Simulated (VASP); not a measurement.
Here is a VASP 6.6.1 calculation.

Contents of INCAR:

```
ALGO = Normal
EDIFF = 1E-6
EDIFFG = -0.01
ENCUT = 300
GGA = PE
IBRION = 2
ISIF = 3
ISMEAR = 1
LASPH = True
LCHARG = False
LREAL = False
LWAVE = False
NELM = 80
NSW = 90
PREC = Accurate
SIGMA = 0.1
```

File KPOINTS:

```
k-points
0
Gamma
  4 4 4
```

File POSCAR:

```
La3In
1.0
    5.1100000000      0.0000000000      0.0000000000
    0.0000000000      5.1100000000      0.0000000000
    0.0000000000      0.0000000000      5.1100000000
La In
3 1
Direct
    0.0000000000      0.5000000000      0.5000000000
    0.5000000000      0.0000000000      0.5000000000
    0.5000000000      0.5000000000      0.0000000000
    0.0000000000      0.0000000000      0.0000000000
```

Potentials or basis: VASP PAW PBE potentials, release 64 (La, In).

Run with:

```console
$ cat potpaw_PBE.64/La/POTCAR potpaw_PBE.64/In/POTCAR > POTCAR
$ mpirun -np 1 vasp_std > vasp.out
```

(1) Estimate the relaxed cell.

(2) Estimate the relaxed volume.

(3) What does it give for the space group after relaxing (to 0.05 Å)?

Answers

(1) a = 5.071 Å, b = 5.071 Å, c = 5.071 Å, α = 90.00°, β = 90.00°, γ = 90.00°.

(2) 32.61 Å³/atom.

(3) Pm-3m (No. 221).

Cost: the PBE cell relaxation behind this (4 atoms in its input) needed 51 s of wall time on one MPI rank of Intel Xeon Platinum 8488C (Sapphire Rapids). The host was shared, so the time is rough.
